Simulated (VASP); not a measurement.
# HfSiSe (P4/nmm) in VASP: single point with r2SCAN

Aim: the single point of HfSiSe with r2SCAN.

All numbers are computed with VASP 6.6.1; they aren't measurements. Logs are shortened: lines on timing, memory, paths and dates and some standing lists are left out, and cuts for length are marked.

### 1 The crystal as given

It takes space group P4/nmm (No. 129, tetragonal). Conventional cell: a = 3.672 Å, b = 3.672 Å, c = 8.417 Å, α = 90.00°, β = 90.00°, γ = 90.00°. Hf (site symmetry 4mm) has 5 Se at 2.80 to 3.00 Å and 4 Si at 2.85 Å as nearest neighbours. Si (site symmetry -4m2) is surrounded by 4 Si at 2.60 Å and 4 Hf at 2.85 Å. Around Se (site symmetry 4mm) lie 5 Hf at 2.80 to 3.00 Å.

### 2 Single point, r2SCAN

The input, POSCAR:

```
HfSiSe
1.0
    3.6723200000      0.0000000000      0.0000000000
    0.0000000000      3.6723200000      0.0000000000
    0.0000000000      0.0000000000      8.4169990000
Hf Si Se
2 2 2
Direct
    0.0000000000      0.5000000000      0.2590000000
    0.5000000000      0.0000000000      0.7410000000
    0.0000000000      0.0000000000      0.0000000000
    0.5000000000      0.5000000000      0.0000000000
    0.0000000000      0.5000000000      0.6150000000
    0.5000000000      0.0000000000      0.3850000000
```

The input, INCAR.step1:

```
ALGO = Normal
EDIFF = 1E-4
ENCUT = 520
GGA = PE
ISMEAR = 0
LASPH = T
LCHARG = F
LREAL = F
LWAVE = T
NBANDS = 29
NELM = 80
PREC = Accurate
SIGMA = 0.0392
```

The input, INCAR.step2:

```
ALGO = Normal
EDIFF = 1E-6
ENCUT = 520
ISIF = 2
ISMEAR = 0
ISTART = 1
LASPH = T
LCHARG = F
LMIXTAU = T
LREAL = F
LWAVE = F
METAGGA = R2SCAN
NBANDS = 29
NELM = 80
PREC = Accurate
SIGMA = 0.0392
```

The input, KPOINTS:

```
k-points
0
Gamma
  7 7 3
```

Potentials or basis: VASP PAW PBE potentials, release 64 (Hf_pv, Si, Se).

On the command line:

```bash
> cat potpaw_PBE.64/Hf_pv/POTCAR potpaw_PBE.64/Si/POTCAR potpaw_PBE.64/Se/POTCAR > POTCAR
> cp INCAR.step1 INCAR
> mpirun -np 1 vasp_std > vasp.out
> cp INCAR.step2 INCAR
> mpirun -np 1 vasp_std > vasp.out
```

OUTCAR:

```text
EDIFF = 1E-6
   ENCUT = 520
   ISIF = 2
   ISMEAR = 0
   ISTART = 1
   LASPH = T
   LREAL = F
   METAGGA = R2SCAN
   NELM = 80
   PREC = Accurate

 ion  position               nearest neighbor table
   1  0.000  0.500  0.259-   6 2.80   6 2.80   6 2.80   6 2.80   4 2.85   4 2.85   3 2.85   3 2.85
                             5 3.00
   2  0.500  0.000  0.741-   5 2.80   5 2.80   5 2.80   5 2.80   4 2.85   3 2.85   3 2.85   4 2.85
                             6 3.00
   3  0.000  0.000  0.000-   4 2.60   4 2.60   4 2.60   4 2.60   2 2.85   2 2.85   1 2.85   1 2.85

   4  0.500  0.500  0.000-   3 2.60   3 2.60   3 2.60   3 2.60   2 2.85   1 2.85   1 2.85   2 2.85

   5  0.000  0.500  0.615-   2 2.80   2 2.80   2 2.80   2 2.80   1 3.00
   6  0.500  0.000  0.385-   1 2.80   1 2.80   1 2.80   1 2.80   2 3.00

  LATTYP: Found a simple tetragonal cell.
 ALAT       =     3.6723200000
 C/A-ratio  =     2.2920113171

  Lattice vectors:

 A1 = (   3.6723200000,   0.0000000000,   0.0000000000)
 A2 = (   0.0000000000,   3.6723200000,   0.0000000000)
 A3 = (   0.0000000000,   0.0000000000,   8.4169990000)

Analysis of symmetry for initial positions (statically):
=====================================================================
 Subroutine PRICEL returns:
 Original cell was already a primitive cell.

 Routine SETGRP: Setting up the symmetry group for a
 simple tetragonal supercell.

 Subroutine GETGRP returns: Found 16 space group operations
 (whereof  8 operations were pure point group operations)
 out of a pool of 16 trial point group operations.

The static configuration has the point symmetry D_2d.
 The point group associated with its full space group is D_4h.

Analysis of symmetry for dynamics (positions and initial velocities):
=====================================================================
 Subroutine PRICEL returns:
 Original cell was already a primitive cell.

 Routine SETGRP: Setting up the symmetry group for a
 simple tetragonal supercell.

 Subroutine GETGRP returns: Found 16 space group operations
 (whereof  8 operations were pure point group operations)
 out of a pool of 16 trial point group operations.

The dynamic configuration has the point symmetry D_2d.
 The point group associated with its full space group is D_4h.

 Subroutine INISYM returns: Found 16 space group operations
 (whereof  8 operations are pure point group operations),
 and found     1 'primitive' translations

----------------------------------------------------------------------------------------

                                     Primitive cell

  volume of cell :     113.5111

  direct lattice vectors                    reciprocal lattice vectors
     3.672320000  0.000000000  0.000000000     0.272307424  0.000000000  0.000000000
     0.000000000  3.672320000  0.000000000     0.000000000  0.272307424  0.000000000
     0.000000000  0.000000000  8.416999000     0.000000000  0.000000000  0.118807190

  length of vectors
     3.672320000  3.672320000  8.416999000     0.272307424  0.272307424  0.118807190

  position of ions in fractional coordinates (direct lattice)
     0.000000000  0.500000000  0.259000000
     0.500000000  0.000000000  0.741000000
     0.000000000  0.000000000  0.000000000
     0.500000000  0.500000000  0.000000000
     0.000000000  0.500000000  0.615000000
     0.500000000  0.000000000  0.385000000

  ion indices of the primitive-cell ions
   primitive index   ion index
                 1           1
                 2           2
                 3           3
                 4           4
                 5           5
                 6           6

----------------------------------------------------------------------------------------

 KPOINTS: k-points

Automatic generation of k-mesh.
 Grid dimensions read from file:
 generate k-points for:    7    7    3

 Generating k-lattice:

  Cartesian coordinates                     Fractional coordinates (reciprocal lattice)
     0.038901061  0.000000000  0.000000000     0.142857143  0.000000000  0.000000000
     0.000000000  0.038901061  0.000000000     0.000000000  0.142857143  0.000000000
     0.000000000  0.000000000  0.039602397     0.000000000  0.000000000  0.333333333

  Length of vectors
     0.038901061  0.038901061  0.039602397

  Shift w.r.t. Gamma in fractional coordinates (k-lattice)
     0.000000000  0.000000000  0.000000000

 Subroutine IBZKPT returns following result:
 ===========================================

 Found     20 irreducible k-points:

 Following reciprocal coordinates:
            Coordinates               Weight
  0.000000  0.000000  0.000000      1.000000
  0.142857  0.000000  0.000000      4.000000
  0.285714  0.000000  0.000000      4.000000
  0.428571  0.000000  0.000000      4.000000
  0.142857  0.142857  0.000000      4.000000
  0.285714  0.142857  0.000000      8.000000
[... 12 lines left out ...]
  0.428571  0.285714  0.333333     16.000000
  0.428571  0.428571  0.333333      8.000000
   k-points           NKPTS =     20   k-points in BZ     NKDIM =     20   number of bands    NBANDS=     29
   number of dos      NEDOS =    301   number of ions     NIONS =      6
   total plane-waves  NPLWV =  50176
   dimension x,y,z NGX =    28 NGY =   28 NGZ =   64
   dimension x,y,z NGXF=    56 NGYF=   56 NGZF=  128
   ions per type =               2   2   2
   NGX,Y,Z   is equivalent  to a cutoff of  12.68, 12.68, 12.64 a.u.
   NGXF,Y,Z  is equivalent  to a cutoff of  25.35, 25.35, 25.28 a.u.
 SYSTEM =  unknown system
   PREC   = accura    normal or accurate (medium, high low for compatibility)
   ISTART =      1    job   : 0-new  1-cont  2-samecut
   ICHARG =      0    charge: 1-file 2-atom 10-const
   ISPIN  =      1    spin polarized calculation?
   LNONCOLLINEAR =      F non collinear calculations
   LSORBIT =      F    spin-orbit coupling
   LASPH  =      T    aspherical Exc in radial PAW
   ENCUT  =  520.0 eV  38.22 Ry    6.18 a.u.   6.83  6.83 15.65*2*pi/ulx,y,z
   NELM   =     80;   NELMIN=  2; NELMDL=  0     # of ELM steps
   EDIFF  = 0.1E-05   stopping-criterion for ELM
   LREAL  =      F    real-space projection
   EDIFFG = 0.1E-04   stopping-criterion for IOM
   NSW    =      0    number of steps for IOM
   IBRION =     -1    ionic relax: 0-MD 1-quasi-New 2-CG
   NFREE  =      0    steps in history (QN), initial steepest desc. (CG)
   ISIF   =      2    stress and relaxation
   ISYM   =      2    0-nonsym 1-usesym 2-fastsym
   POTIM  = 0.5000    time-step for ionic-motion
   TEBEG  =    0.0;   TEEND  =   0.0 temperature during run
   PSTRESS=    0.0 pullay stress
   NELECT =      40.0000    total number of electrons
   NUPDOWN=      -1.0000    fix difference up-down
   EMIN   =  10.00;   EMAX   =-10.00  energy-range for DOS
   EFERMI =   0.00;   METHOD = LEGACY
   ISMEAR =     0;   SIGMA  =   0.04  broadening in eV -4-tet -1-fermi 0-gaus
   EFERMI_NEDOS =   21; number of points for ismear=-14 and -15
   IALGO  =     38    algorithm
   IMIX   =      4    mixing-type and parameters
     AMIX     =   0.40;   BMIX     =  1.00
     AMIX_MAG =   1.60;   BMIX_MAG =  1.00
  volume/ion in A,a.u.               =      18.92       127.67
  Fermi-wavevector in a.u.,A,eV,Ry     =   1.156331  2.185148 18.192359  1.337101
  Thomas-Fermi vector in A             =   2.292952
   LORBIT       =      0    0 simple, 1 ext, 2 COOP (PROOUT), +10 PAW based schemes
   METAGGA = R2SCAN    functional components
   LHFCALC =     F    Hartree Fock is set to
   AEXX    =    0.0000 exact exchange contribution
   IVDW    =     0    specifies the selected vdW correction
   LEPSILON=     F    determine dielectric tensor
   LRPA    =     F    only Hartree local field effects (RPA)
 non-spin polarized calculation
 Gauss-broadening in eV      SIGMA  =   0.04
  energy-cutoff  :      520.00
  volume of cell :      113.51
 maximum number of plane-waves:      3084
 NGX is ok and might be reduce to    28
   NGX = 13   NGY = 13   NGZ = 31

 number of electron      39.9999995 magnetization

 Free energy of the ion-electron system (eV)
  ---------------------------------------------------
  ext. energy  EPLUGINS =         0.00000000
  ---------------------------------------------------
  free energy    TOTEN  =      -142.87177467 eV

  energy without entropy =     -142.87109848  energy(sigma->0) =     -142.87143657

 E-fermi :   6.9691     XC(G=0): -11.5530

 val. band max:        6.9378012492   @ k =   0.4286   0.0000   0.3333
 cond. band min:       7.0423916655   @ k =   0.1429   0.1429   0.3333
 fundamental gap:      0.1045904162
 Fermi energy:         6.9691112607

 k-point     1 :       0.0000    0.0000    0.0000
  band No.  band energies     occupation
      1     -25.9623      2.00000
      2     -25.9479      2.00000
      3     -25.9479      2.00000
      4     -25.9462      2.00000
      5     -25.9462      2.00000
      6     -25.9450      2.00000
[... 21 lines left out ...]
     28      11.1247      0.00000
     29      11.4983      0.00000

 k-point     2 :       0.1429    0.0000    0.0000
  band No.  band energies     occupation
      1     -25.9691      2.00000
      2     -25.9682      2.00000
      3     -25.9582      2.00000
      4     -25.9456      2.00000
      5     -25.9442      2.00000
      6     -25.9433      2.00000
[... 21 lines left out ...]
     28      10.3918      0.00000
     29      11.5063      0.00000

 k-point     3 :       0.2857    0.0000    0.0000
  band No.  band energies     occupation
      1     -26.0162      2.00000
      2     -26.0155      2.00000
      3     -25.9503      2.00000
      4     -25.9405      2.00000
      5     -25.9398      2.00000
      6     -25.9395      2.00000
[... 21 lines left out ...]
     28      10.1438      0.00000
     29      11.0958      0.00000

 k-point     4 :       0.4286    0.0000    0.0000
  band No.  band energies     occupation
      1     -26.0536      2.00000
      2     -26.0533      2.00000
      3     -25.9422      2.00000
      4     -25.9385      2.00000
      5     -25.9363      2.00000
      6     -25.9359      2.00000
[... 21 lines left out ...]
     28      10.4831      0.00000
     29      10.5629      0.00000

 k-point     5 :       0.1429    0.1429    0.0000
  band No.  band energies     occupation
      1     -25.9677      2.00000
      2     -25.9676      2.00000
      3     -25.9654      2.00000
      4     -25.9635      2.00000
      5     -25.9547      2.00000
      6     -25.9414      2.00000
[... 21 lines left out ...]
     28      10.3762      0.00000
     29      11.4622      0.00000
[... 382 lines left out ...]
     28      10.6824      0.00000
     29      11.3124      0.00000

 k-point    18 :       0.2857    0.2857    0.3333
  band No.  band energies     occupation
      1     -26.0084      2.00000
      2     -26.0076      2.00000
      3     -26.0042      2.00000
      4     -26.0028      2.00000
      5     -25.9387      2.00000
      6     -25.9352      2.00000
[... 21 lines left out ...]
     28      10.8729      0.00000
     29      10.9208      0.00000

 k-point    19 :       0.4286    0.2857    0.3333
  band No.  band energies     occupation
      1     -26.0418      2.00000
      2     -26.0418      2.00000
      3     -26.0001      2.00000
      4     -26.0000      2.00000
      5     -25.9331      2.00000
      6     -25.9319      2.00000
[... 21 lines left out ...]
     28      11.2739      0.00000
     29      11.3424      0.00000

 k-point    20 :       0.4286    0.4286    0.3333
  band No.  band energies     occupation
      1     -26.0364      2.00000
      2     -26.0356      2.00000
      3     -26.0348      2.00000
      4     -26.0339      2.00000
      5     -25.9285      2.00000
      6     -25.9280      2.00000
[... 21 lines left out ...]
     28      11.0809      0.00000
     29      11.6155      0.00000

------------------------ aborting loop because EDIFF is reached ----------------------------------------

  FORCE on cell =-STRESS in cart. coord.  units (eV):
  Direction    XX          YY          ZZ          XY          YZ          ZX
  --------------------------------------------------------------------------------------
  -------------------------------------------------------------------------------------
  Total       -4.2083135     -4.2083135     -5.6979651      0.0000000      0.0000000      0.0000000
  in kB      -59.3991673    -59.3991673    -80.4251823      0.0000000      0.0000000      0.0000000
  external PRESSURE =     -66.4078390 kB  Pullay stress =       0.0000000 kB

 VOLUME and BASIS-vectors are now :
 -----------------------------------------------------------------------------
  energy-cutoff  :      520.00
  volume of cell :      113.51
      direct lattice vectors                 reciprocal lattice vectors
     3.672320000  0.000000000  0.000000000     0.272307424  0.000000000  0.000000000
     0.000000000  3.672320000  0.000000000     0.000000000  0.272307424  0.000000000
     0.000000000  0.000000000  8.416999000     0.000000000  0.000000000  0.118807190

 POSITION                                       TOTAL-FORCE (eV/Angst)
 -----------------------------------------------------------------------------------
      0.00000      1.83616      2.18000         0.000000      0.000000     -0.474561
      1.83616      0.00000      6.23700        -0.000000      0.000000      0.474561
      0.00000      0.00000      0.00000        -0.000000      0.000000      0.000000
      1.83616      1.83616      0.00000        -0.000000     -0.000000      0.000000
      0.00000      1.83616      5.17645        -0.000000      0.000000      0.629910
      1.83616      0.00000      3.24054         0.000000      0.000000     -0.629910
 -----------------------------------------------------------------------------------
    total drift:                                0.000000      0.000000     -0.000000

  FREE ENERGIE OF THE ION-ELECTRON SYSTEM (eV)
  ---------------------------------------------------
  free  energy   TOTEN  =      -142.8717746674 eV

  energy  without entropy=     -142.8710984786  energy(sigma->0) =     -142.87143657
```

Wall time 4.9 min (1 thread of Intel Xeon Platinum 8259CL at 2.50GHz (Skylake/Cascade Lake), shared host); peak memory 0.26 GiB.

Results:

```
Free energy            : -142.8718 eV
Pressure               : -6.6 GPa
Largest force          : 0.630 eV/Å
Band gap on the k mesh : none (metal or under the smearing width)
```

Forces in eV/Å, atoms in the order of the input:
```
Hf   0.000  0.000 -0.475
Hf   0.000  0.000  0.475
Si   0.000  0.000  0.000
Si   0.000  0.000  0.000
Se   0.000  0.000  0.630
Se   0.000  0.000 -0.630
```

Levels at points of the mesh, in eV from the Fermi level:
```tsv
k point	band 16	band 17	band 18	band 19	band 20	band 21	band 22	band 23	band 24	band 25
(0.00, 0.00, 0.00)	-2.79	-2.13	-2.02	-2.02	-1.46	-0.09	0.77	1.43	1.43	1.73
```

Caveat: the PAW data sets were made with another functional, which shifts forces and pressure a little. Spin-orbit coupling is left out, which matters for the levels of Hf.
